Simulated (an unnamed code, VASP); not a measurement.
# Cross-check of H15W3C3S4N3 (P-1) between VASP and the unnamed code, part 2 of 3

Aim: how closely do two programs agree when they are given the same cell, functional and k mesh? The cell is taken from a series of runs on this material, whose earlier steps may have relaxed, scaled, displaced or heated it; both programs get it as it stands.

VASP 6.6.1 and the unnamed code.

So far: The structure; VASP: single point, PBE with D4, pair 1.

## 3. The unnamed code: single point, PBE with D4, pair 1

Level of this step: the unnamed code beside VASP: Kohn-Sham DFT, plane waves, PBE with D4 (unnamed code).

The unnamed code runs on its default PAW (the set named soft_2) files.

The same cell, functional, mesh and smearing now go to the unnamed code, which takes its cutoff from its data sets.

Contents of input.yaml:

```yaml
crystal:
  lattice:
    - [9.02678, 0.01218, 0.00203]
    - [-2.53745, 8.7553, 0.03795]
    - [-4.26234, -3.57356, 7.70123]
  atoms:
    - { symbol: H, position: [0.02502, 0.48239, 0.36609] }
    - { symbol: H, position: [0.97498, 0.51761, 0.63391] }
    - { symbol: H, position: [0.81609, 0.43388, 0.31588] }
    - { symbol: H, position: [0.18391, 0.56612, 0.68412] }
    - { symbol: H, position: [0.63784, 0.98456, 0.95737] }
    - { symbol: H, position: [0.36216, 0.01544, 0.04263] }
    - { symbol: H, position: [0.83669, 0.04698, 0.97762] }
    - { symbol: H, position: [0.16331, 0.95302, 0.02238] }
    - { symbol: H, position: [0.47198, 0.85779, 0.51824] }
    - { symbol: H, position: [0.52802, 0.14221, 0.48176] }
    - { symbol: H, position: [0.39318, 0.84114, 0.32286] }
    - { symbol: H, position: [0.60682, 0.15886, 0.67714] }
    - { symbol: H, position: [0.8332, 0.29771, 0.07478] }
    - { symbol: H, position: [0.1668, 0.70229, 0.92522] }
    - { symbol: H, position: [0.93787, 0.50257, 0.08798] }
    - { symbol: H, position: [0.06213, 0.49743, 0.91202] }
    - { symbol: H, position: [0.70701, 0.42075, 0.03505] }
    - { symbol: H, position: [0.29299, 0.57925, 0.96495] }
    - { symbol: H, position: [0.63301, 0.7905, 0.73119] }
    - { symbol: H, position: [0.36699, 0.2095, 0.26881] }
    - { symbol: H, position: [0.57996, 0.69848, 0.8602] }
    - { symbol: H, position: [0.42004, 0.30152, 0.1398] }
    - { symbol: H, position: [0.80336, 0.76048, 0.8963] }
    - { symbol: H, position: [0.19664, 0.23952, 0.1037] }
    - { symbol: H, position: [0.23656, 0.58187, 0.31298] }
    - { symbol: H, position: [0.76344, 0.41813, 0.68702] }
    - { symbol: H, position: [0.4524, 0.58215, 0.44528] }
    - { symbol: H, position: [0.5476, 0.41785, 0.55472] }
    - { symbol: H, position: [0.3776, 0.56212, 0.23126] }
    - { symbol: H, position: [0.6224, 0.43788, 0.76874] }
    - { symbol: W, position: [0.97044, 0.77877, 0.41241] }
    - { symbol: W, position: [0.02956, 0.22123, 0.58759] }
    - { symbol: W, position: [0.89074, 0.98978, 0.27371] }
    - { symbol: W, position: [0.10926, 0.01022, 0.72629] }
    - { symbol: W, position: [0.76538, 0.91512, 0.46562] }
    - { symbol: W, position: [0.23462, 0.08488, 0.53438] }
    - { symbol: C, position: [0.84332, 0.42531, 0.11253] }
    - { symbol: C, position: [0.15668, 0.57469, 0.88747] }
    - { symbol: C, position: [0.68688, 0.79218, 0.8607] }
    - { symbol: C, position: [0.31312, 0.20782, 0.1393] }
    - { symbol: C, position: [0.3785, 0.62189, 0.34592] }
    - { symbol: C, position: [0.6215, 0.37811, 0.65408] }
    - { symbol: S, position: [0.70798, 0.11974, 0.33885] }
    - { symbol: S, position: [0.29202, 0.88026, 0.66115] }
    - { symbol: S, position: [0.65668, 0.7098, 0.18135] }
    - { symbol: S, position: [0.34332, 0.2902, 0.81865] }
    - { symbol: S, position: [0.09414, 0.8678, 0.24309] }
    - { symbol: S, position: [0.90586, 0.1322, 0.75691] }
    - { symbol: S, position: [0.86054, 0.72651, 0.59846] }
    - { symbol: S, position: [0.13946, 0.27349, 0.40154] }
    - { symbol: "N", position: [0.91218, 0.50295, 0.29826] }
    - { symbol: "N", position: [0.08782, 0.49705, 0.70174] }
    - { symbol: "N", position: [0.75028, 0.95956, 0.99141] }
    - { symbol: "N", position: [0.24972, 0.04044, 0.00859] }
    - { symbol: "N", position: [0.47517, 0.80621, 0.41168] }
    - { symbol: "N", position: [0.52483, 0.19379, 0.58832] }
kpoints:
  mp_grid: { grid: [2, 2, 2] }
hamiltonian:
  xc: pbe
  dispersion: d4
scf:
  occupations: { method: gaussian, width: 0.05 }
output:
  forces: true
  stress: true
  populations: true
  dos:
    method: { smearing: { sigma: 0.1 } }
    de: 0.1
    projected: { site_lists: { C: [C], H: [H], "N": ["N"], S: [S], W: [W] } }
  eigenvalues: true
  write_density: true
  write_potential: true
  volumetric_format: npy
```

Launch:

```bash
> dft run input.yaml --threads 4 --pin off --max-ram 8192MiB --backend cpu --events-out ev --progress --plain --runs-dir out
```

Numbers of over 12 decimals in the logs are rounded to 6 here.

The program printed:

```text
Engine: dft, aarch64-unknown-linux-gnu
Pseudopotentials: kind: paw
Pseudopotential: H, paw, valence charge 1, recommended cutoff 420 eV (normal), H.paw
Pseudopotential: W, paw, valence charge 14, recommended cutoff 420 eV (normal), W.paw
Pseudopotential: C, paw, valence charge 4, recommended cutoff 420 eV (normal), C.paw
Pseudopotential: S, paw, valence charge 6, recommended cutoff 420 eV (normal), S.paw
Pseudopotential: N, paw, valence charge 5, recommended cutoff 420 eV (normal), N.paw
Functional definition: PBE
  parameter kappa = 0.804
  parameter beta = 0.066725
  exchange = pbe_x(kappa = kappa, mu = beta*pi^2/3)
  correlation = pbe_c(beta = beta)
Crystal: 56 atoms, lattice volume = 610.199 Å³
Basis set: ecut = 420 eV, 11913 PW (Γ), exchange–correlation on 128×128×128 points (8 copies of the dense FFT grid, shifted against one another)
Bands: 164, of which v1, the nominal top of the filled ones, is band 108 counted from 1 (107 counted from 0)
Symmetry: 2 space group operations
Space group: P-1 (ITA 2), of the structure as read, at distance tolerance 8.5e-5 Å
k-points: 8
Non-local potential: H, projectors of the file, l = 0: 2, l = 1: 1
Non-local potential: W, projectors of the file, l = 0: 3, l = 1: 2, l = 2: 2, l = 3: 1
Non-local potential: C, projectors of the file, l = 0: 2, l = 1: 2, l = 2: 1
Non-local potential: S, projectors of the file, l = 0: 2, l = 1: 2, l = 2: 2
Non-local potential: N, projectors of the file, l = 0: 2, l = 1: 2, l = 2: 1
PAW form: soft (Blöchl's): semilocal exchange-correlation on the pseudo side does not see the compensation charge
PAW one-centre angular grid: H, 110 points (default); XC on 64 Gauss nodes
PAW one-centre angular grid: W, 590 points (default); XC on 64 Gauss nodes
PAW one-centre angular grid: C, 110 points (default); XC on 64 Gauss nodes
PAW one-centre angular grid: S, 110 points (default); XC on 64 Gauss nodes
PAW one-centre angular grid: N, 110 points (default); XC on 64 Gauss nodes
Initial density: superposition of atomic densities (neutral atoms: chi_scale 0, normalization atom), corrected by the library's trained network
Initial wavefunctions: pseudopotential atomic-orbital guess
Functional: x = pbe(κ = 0.804, μ = 0.219515), c = pbe(β = 0.066725)
SCF iter   1: F=—  HF=-73835.203299 eV  |F-HF|=—  |Δ(HF+E_count)|=         —  Δρ=1.00e-2  dr2=1.35e0  ethr=1.77e-3  ⟨swp⟩=6.0  Hψ=5721  notcnv=0  defer=80
preconditioner: auto → Resta (q_TF=auto, 2.295 Å⁻¹)  ε∞=3.5  [insulator: Δε(μ)=0.627 eV  Ē_g=12.297 eV  σ=0.050 eV  W_gap=1.00  n_scr=128 (ndim 8)  ℏωp=19.5 eV  f_vac=0.092  D(μ)=0.00/eV (n_scr^D=0)  ε∞_Penn≈3.5]
SCF iter   2: F=—  HF=-73834.944617 eV  |F-HF|=—  |Δ(HF+E_count)|=   2.59e-1  Δρ=4.86e-3  dr2=1.46e-1  ethr=6.26e-4  ⟨swp⟩=2.5  Hψ=1691  notcnv=0  defer=401
SCF iter   3: F=—  HF=-73834.921434 eV  |F-HF|=—  |Δ(HF+E_count)|=   2.32e-2  Δρ=2.40e-3  dr2=3.69e-2  ethr=6.75e-5  ⟨swp⟩=2.0  Hψ=1324  notcnv=0  defer=401
SCF iter   4: F=—  HF=-73834.919936 eV  |F-HF|=—  |Δ(HF+E_count)|=   1.50e-3  Δρ=9.45e-4  dr2=1.35e-2  ethr=1.71e-5  ⟨swp⟩=2.0  Hψ=1321  notcnv=0  defer=401
SCF iter   5: F=—  HF=-73834.918953 eV  |F-HF|=—  |Δ(HF+E_count)|=   9.83e-4  Δρ=4.20e-4  dr2=2.04e-3  ethr=6.25e-6  ⟨swp⟩=2.0  Hψ=1264  notcnv=0  defer=401
SCF iter   6: F=—  HF=-73834.919122 eV  |F-HF|=—  |Δ(HF+E_count)|=   1.69e-4  Δρ=1.43e-4  dr2=1.48e-4  ethr=9.45e-7  ⟨swp⟩=2.0  Hψ=1286  notcnv=0  defer=401
SCF iter   7: F=—  HF=-73834.919239 eV  |F-HF|=—  |Δ(HF+E_count)|=   1.17e-4  Δρ=5.26e-5  dr2=1.94e-5  ethr=6.83e-8  ⟨swp⟩=2.0  Hψ=1563  notcnv=0  defer=401
SCF iter   8: F=—  HF=-73834.919977 eV  |F-HF|=—  |Δ(HF+E_count)|=   7.38e-4  Δρ=1.46e-5  dr2=2.28e-6  ethr=8.99e-9  ⟨swp⟩=2.0  Hψ=1945  notcnv=0  defer=401
SCF iter   9: F=—  HF=-73834.919979 eV  |F-HF|=—  |Δ(HF+E_count)|=   2.66e-6  Δρ=1.24e-5  dr2=2.54e-6  ethr=1.05e-9  ⟨swp⟩=2.0  Hψ=1523  notcnv=0  defer=401
SCF iter  10: F=—  HF=-73834.919979 eV  |F-HF|=—  |Δ(HF+E_count)|=   1.14e-7  Δρ=4.71e-6  dr2=2.28e-7  ethr=1.05e-9  ⟨swp⟩=2.0  Hψ=1245  notcnv=0  defer=401
SCF iter  11: F=-73834.919979 eV  HF=-73834.919979 eV  |F-HF|=1.82e-8  |Δ(HF+E_count)|=   9.77e-8  Δρ=1.57e-6  dr2=1.86e-8  ethr=4.63e-11  ⟨swp⟩=18.5  Hψ=10686  notcnv=0
SCF 1 converged in 11 iterations: F = -73834.919979 eV  dr2 = 1.86e-8
  greatest PAW one-centre occupation: 0.999 electrons in one spin orbital (limit 2), on the W atom at site 33 (counted from 0), in its partial waves of l = 0
SCF converged after 11 iterations
Free energy (F): -73834.919979 eV
Harris-Foulkes:  -73834.919979 eV  (|F-HF|=1.82e-8)
Internal energy: -73834.919979 eV  (E = F + TS)
E sigma→0 (E₀):  -73834.919979 eV
Fermi energy:    5.500753 eV
--- Per-component energies (eV) ---
  E_band       = -2192.583071
  E_kinetic    = 5334.440661
  E_local      = -20612.937908  (includes V_loc(G=0)·N_el)
  E_nonlocal   = 721.615783
[...]
atom  42  C      0.00242704     0.00657881    -0.00056497
  atom  43  S      0.00277784    -0.00323297     0.00107463
  atom  44  S     -0.00277784     0.00323297    -0.00107463
  atom  45  S      0.00223750    -0.00068629     0.00004130
  atom  46  S     -0.00223750     0.00068629    -0.00004130
  atom  47  S     -0.00507090     0.00358235     0.00151156
  atom  48  S      0.00507090    -0.00358235    -0.00151156
  atom  49  S     -0.00006659    -0.00025213     0.00014067
  atom  50  S      0.00006659     0.00025213    -0.00014067
  atom  51  N     -0.00200027    -0.00420960     0.00550540
  atom  52  N      0.00200027     0.00420960    -0.00550540
  atom  53  N      0.00461195     0.00220401     0.00630930
  atom  54  N     -0.00461195    -0.00220401    -0.00630930
  atom  55  N     -0.00470196     0.00705131    -0.01037412
  atom  56  N      0.00470196    -0.00705131     0.01037412
  max |Σ_I F_I| component: 0.00e0 eV/Å
--- Stress (GPa, compression-positive) ---
       -0.035924       0.010014      -0.003565
        0.010014      -0.035613       0.009573
       -0.003565       0.009573      -0.007231
  P = ⅓ Tr σ = -0.0263 GPa (-0.263 kbar)
--- Band table (eV; the first three rows and the last of 8) ---
  k-point 0: bands = [... 104 lower, 4.9800, 5.0722, 5.1314, 5.1857, 5.8010, 5.8145, 8.5720, 8.5800, ... 52 higher]
  k-point 1: bands = [... 104 lower, 5.0577, 5.0767, 5.1205, 5.1832, 5.8108, 5.8706, 8.5863, 8.6136, ... 52 higher]
  k-point 2: bands = [... 104 lower, 5.0492, 5.0754, 5.0995, 5.2397, 5.7601, 5.8875, 8.6052, 8.6256, ... 52 higher]
  k-point 7: bands = [... 104 lower, 5.0585, 5.0989, 5.1214, 5.2260, 5.8654, 5.9341, 8.4755, 8.7089, ... 52 higher]
--- Löwdin populations: 56 sites ---
  site symbol       q [e]
     0      H      0.7133
     1      H      0.7133
     2      H      0.6920
     3      H      0.6920
     4      H      0.6945
     5      H      0.6945
     6      H      0.7024
     7      H      0.7024
     8      H      0.7100
     9      H      0.7100
    10      H      0.7020
    11      H      0.7020
    12      H      0.8333
    13      H      0.8333
    14      H      0.8126
    15      H      0.8126
    16      H      0.8051
    17      H      0.8051
    18      H      0.8331
    19      H      0.8331
    20      H      0.8043
    21      H      0.8043
    22      H      0.8077
    23      H      0.8077
[...]
48      S      6.3995
    49      S      6.3995
    50      N      5.4762
    51      N      5.4762
    52      N      5.4798
    53      N      5.4798
    54      N      5.4751
    55      N      5.4751
  spilling = 0.009329 (of n_electrons = 216.000000)
```

Run time: 31 s. Hardware: 4 threads of Arm Neoverse V1, shared host.

## 4. Differences

Known differences besides the potentials themselves: the data sets hold 216 valence electrons in the unnamed code (on its default PAW (the set named soft_2) files) and 168 in VASP; the cutoff is 420 eV in the unnamed code and 600 eV in VASP (PREC = Accurate, projectors in real space). Total energies have different zeros and are not compared.

Compared:

```tsv
quantity	unnamed code	VASP	difference
pressure (GPa)	-0.03	-0.53	+0.50
gap on the k mesh (eV)	0.520	0.518	+0.002
```

Forces on 7 of the 56 atoms, those with the largest forces and the largest differences (eV/Å; atoms numbered as in POSCAR):

```tsv
atom	unnamed code x, y, z	VASP x, y, z
W31	-0.002, -0.003, 0.001	-0.110, 0.241, 0.095
W32	0.002, 0.003, -0.001	0.110, -0.241, -0.095
W33	-0.002, 0.000, -0.001	-0.004, -0.117, 0.255
W34	0.002, 0.000, 0.001	0.004, 0.117, -0.255
W35	0.000, 0.003, 0.001	0.265, 0.092, 0.033
W36	0.000, -0.003, -0.001	-0.265, -0.092, -0.033
S44	-0.003, 0.003, -0.001	-0.039, 0.029, -0.020
```

The forces differ by 55 meV/Å r.m.s., where the r.m.s. force is 0.008 eV/Å in the unnamed code and 0.056 eV/Å in VASP: the atoms lie near their places of rest in the unnamed code, so a percentage would say little (all taken over all components). A gap on the mesh is an upper bound, since the band edges may lie between its points; neither run holds spin-orbit coupling, which can move the band edges of a compound of W.

## 5. VASP: single point, PBE with D4, pair 2

With cell and atoms fixed, the geometry can't cause a difference; cores, projectors, grids and the points listed under the comparison can. The cell compared in this pair holds 619.10 Å³, against 610.20 Å³ for the pair before.

Contents of INCAR:

```
SYSTEM = H15W3C3S4N3
PREC = Accurate
ENCUT = 600
EDIFF = 1E-06
NELM = 120
ISMEAR = 0
SIGMA = 0.05
LREAL = Auto
ALGO = Normal
GGA = PE
IVDW = 13
NBANDS = 128
LASPH = .TRUE.
LORBIT = 11
LWAVE = .FALSE.
LCHARG = .FALSE.
ISIF = 2
GGA_COMPAT = .FALSE.
EFERMI = MIDGAP
KPAR = 8
```

Contents of POSCAR:

```
H15W3C3S4N3
1.0
    9.0847000000      0.0000000000      0.0000000000
   -2.5655900000      8.7935800000      0.0000000000
   -4.2865500000     -3.6160900000      7.7496900000
H W C S N
30 6 6 8 6
Direct
    0.0090000000      0.5026000000      0.3500000000
    0.9910000000      0.4974000000      0.6500000000
    0.8460000000      0.4540000000      0.3150000000
    0.1540000000      0.5460000000      0.6850000000
    0.6710000000      0.9810000000      0.9750000000
    0.3290000000      0.0190000000      0.0250000000
    0.8200000000      0.0220000000      0.9891000000
    0.1800000000      0.9780000000      0.0109000000
    0.4877000000      0.8510000000      0.5030000000
    0.5123000000      0.1490000000      0.4970000000
    0.4160000000      0.8340000000      0.3390000000
    0.5840000000      0.1660000000      0.6610000000
    0.8249000000      0.3086000000      0.0814000000
    0.1751000000      0.6914000000      0.9186000000
    0.9296000000      0.4852000000      0.0880000000
    0.0704000000      0.5148000000      0.9120000000
    0.7243000000      0.4259000000      0.0432000000
    0.2757000000      0.5741000000      0.9568000000
    0.6252000000      0.7916000000      0.7491000000
    0.3748000000      0.2084000000      0.2509000000
    0.5892000000      0.7079000000      0.8668000000
    0.4108000000      0.2921000000      0.1332000000
    0.7833000000      0.7618000000      0.8863000000
    0.2167000000      0.2382000000      0.1137000000
    0.2586000000      0.5943000000      0.3317000000
    0.7414000000      0.4057000000      0.6683000000
    0.4492000000      0.5851000000      0.4329000000
    0.5508000000      0.4149000000      0.5671000000
    0.3629000000      0.5645000000      0.2382000000
    0.6371000000      0.4355000000      0.7618000000
    0.9701100000      0.7796600000      0.4120200000
    0.0298900000      0.2203400000      0.5879800000
    0.8913000000      0.9890600000      0.2754700000
    0.1087000000      0.0109400000      0.7245300000
    0.7664200000      0.9145000000      0.4652800000
    0.2335800000      0.0855000000      0.5347200000
    0.8424000000      0.4249000000      0.1118000000
    0.1576000000      0.5751000000      0.8882000000
    0.6814000000      0.7909000000      0.8634000000
    0.3186000000      0.2091000000      0.1366000000
    0.3792000000      0.6218000000      0.3483000000
    0.6208000000      0.3782000000      0.6517000000
    0.7108000000      0.1175000000      0.3413000000
    0.2892000000      0.8825000000      0.6587000000
    0.6591000000      0.7105000000      0.1837000000
    0.3409000000      0.2895000000      0.8163000000
    0.0930000000      0.8690000000      0.2456000000
    0.9070000000      0.1310000000      0.7544000000
    0.8608000000      0.7279000000      0.5959000000
    0.1392000000      0.2721000000      0.4041000000
    0.9158000000      0.5077000000      0.2976000000
    0.0842000000      0.4923000000      0.7024000000
    0.7514000000      0.9588000000      0.9957000000
    0.2486000000      0.0412000000      0.0043000000
    0.4802000000      0.8050000000      0.4117000000
    0.5198000000      0.1950000000      0.5883000000
```

Contents of KPOINTS:

```
Automatic mesh
0
Gamma
2 2 2
0 0 0
```

The projector-augmented-wave data sets are H, W, C, S and N (PBE family, release 64).

Launch:

```bash
> mpirun -np 8 vasp_std
```

The program printed:

```text
[banner, memory and clock lines left out]
running    8 mpi-ranks, on    1 nodes
[...]
[... a notice as in an earlier step ...]

 LDA part: xc-table for (Slater+PW92), standard interpolation
 POSCAR, INCAR and KPOINTS ok, starting setup
[...]
entering main loop
       N       E                     dE             d eps       ncg     rms          rms(c)
DAV:   1     0.980391994581E+03    0.98039E+03   -0.80984E+04  2056   0.128E+03
DAV:   2    -0.237689275468E+03   -0.12181E+04   -0.11622E+04  2536   0.292E+02
DAV:   3    -0.351346350087E+03   -0.11366E+03   -0.11239E+03  2568   0.914E+01
DAV:   4    -0.353881915072E+03   -0.25356E+01   -0.25192E+01  2712   0.150E+01
[...]
DAV:  15    -0.307674743352E+03   -0.60620E-04   -0.15455E-04  2600   0.388E-02    0.221E-02
DAV:  16    -0.307674746760E+03   -0.34077E-05   -0.13087E-05  2416   0.114E-02    0.131E-02
DAV:  17    -0.307674747372E+03   -0.61217E-06   -0.58433E-06  2312   0.699E-03
   1 F= -.31460659E+03 E0= -.31460659E+03  d E =-.225492E-16
```

Parts of OUTCAR (step 5):

```text
  Edisp (eV):   -6.93185

  Total     143.34975    85.60208    67.10434     9.68965   -29.30475    15.06434
  in kB     370.97690   221.53088   173.66029    25.07600   -75.83818    38.98522
  external pressure =      255.39 kB  Pullay stress =        0.00 kB

 POSITION                                       TOTAL-FORCE (eV/Angst)
 -----------------------------------------------------------------------------------
     -2.70800      3.15402      2.71239        18.019263     -6.163153     11.356171
      4.94056      2.02347      5.03730       -18.019263      6.163153    -11.356171
      5.17062      2.85322      2.44115       -15.739673    -13.996819      3.460166
     -2.93806      2.32427      5.30854        15.739673     13.996819     -3.460166
     -0.60040      5.10081      7.55595       -24.754811      8.886216     -5.353507
      2.83296      0.07668      0.19374        24.754811     -8.886216      5.353507
      3.15318     -3.38322      7.66522        18.521169     21.072606     -1.545026
     -0.92062      8.56071      0.08447       -18.521169    -21.072606      1.545026
      0.09116      5.66444      3.89809        -7.515826      1.190749     12.462735
      2.14140     -0.48695      3.85160         7.515826     -1.190749    -12.462735
      0.18639      6.10799      2.62714        -5.615381      8.791689     -9.681279
      2.04617     -0.93050      5.12255         5.615381     -8.791689      9.681279
      6.35330      2.41935      0.63082         1.474241     -4.923300     -1.236056
     -4.12074      2.75814      7.11887        -1.474241      4.923300      1.236056
[...]
-----------------------------------------------------------------------------------
    total drift:                               -0.000000      0.000000     -0.000000

  FREE ENERGIE OF THE ION-ELECTRON SYSTEM (eV)
  ---------------------------------------------------
  free  energy   TOTEN  =      -314.6065927460 eV

  energy  without entropy=     -314.6065927460  energy(sigma->0) =     -314.60659275

[... 1 part as in an earlier step ...]

[... 1 further part left out ...]
```

The run ends at a pressure of 25.54 GPa, with forces up to 31 eV/Å.

[end of part 2 of 3]

[Lines on the potential files, build, host, timing and source positions are cut from VASP's logs without a mark.]

[Logs are printed without paths, hosts, clocks, repeated set-up lines and the standing remarks that a program may print on its own settings, such as how far it seeks lower states.]

[Hosts, paths, dates, database ids (printed as entryN), source tags and the programs' standing remarks are cut or masked in the printed files.]

[VASP runs that did not converge can be left out without a line of their own.]
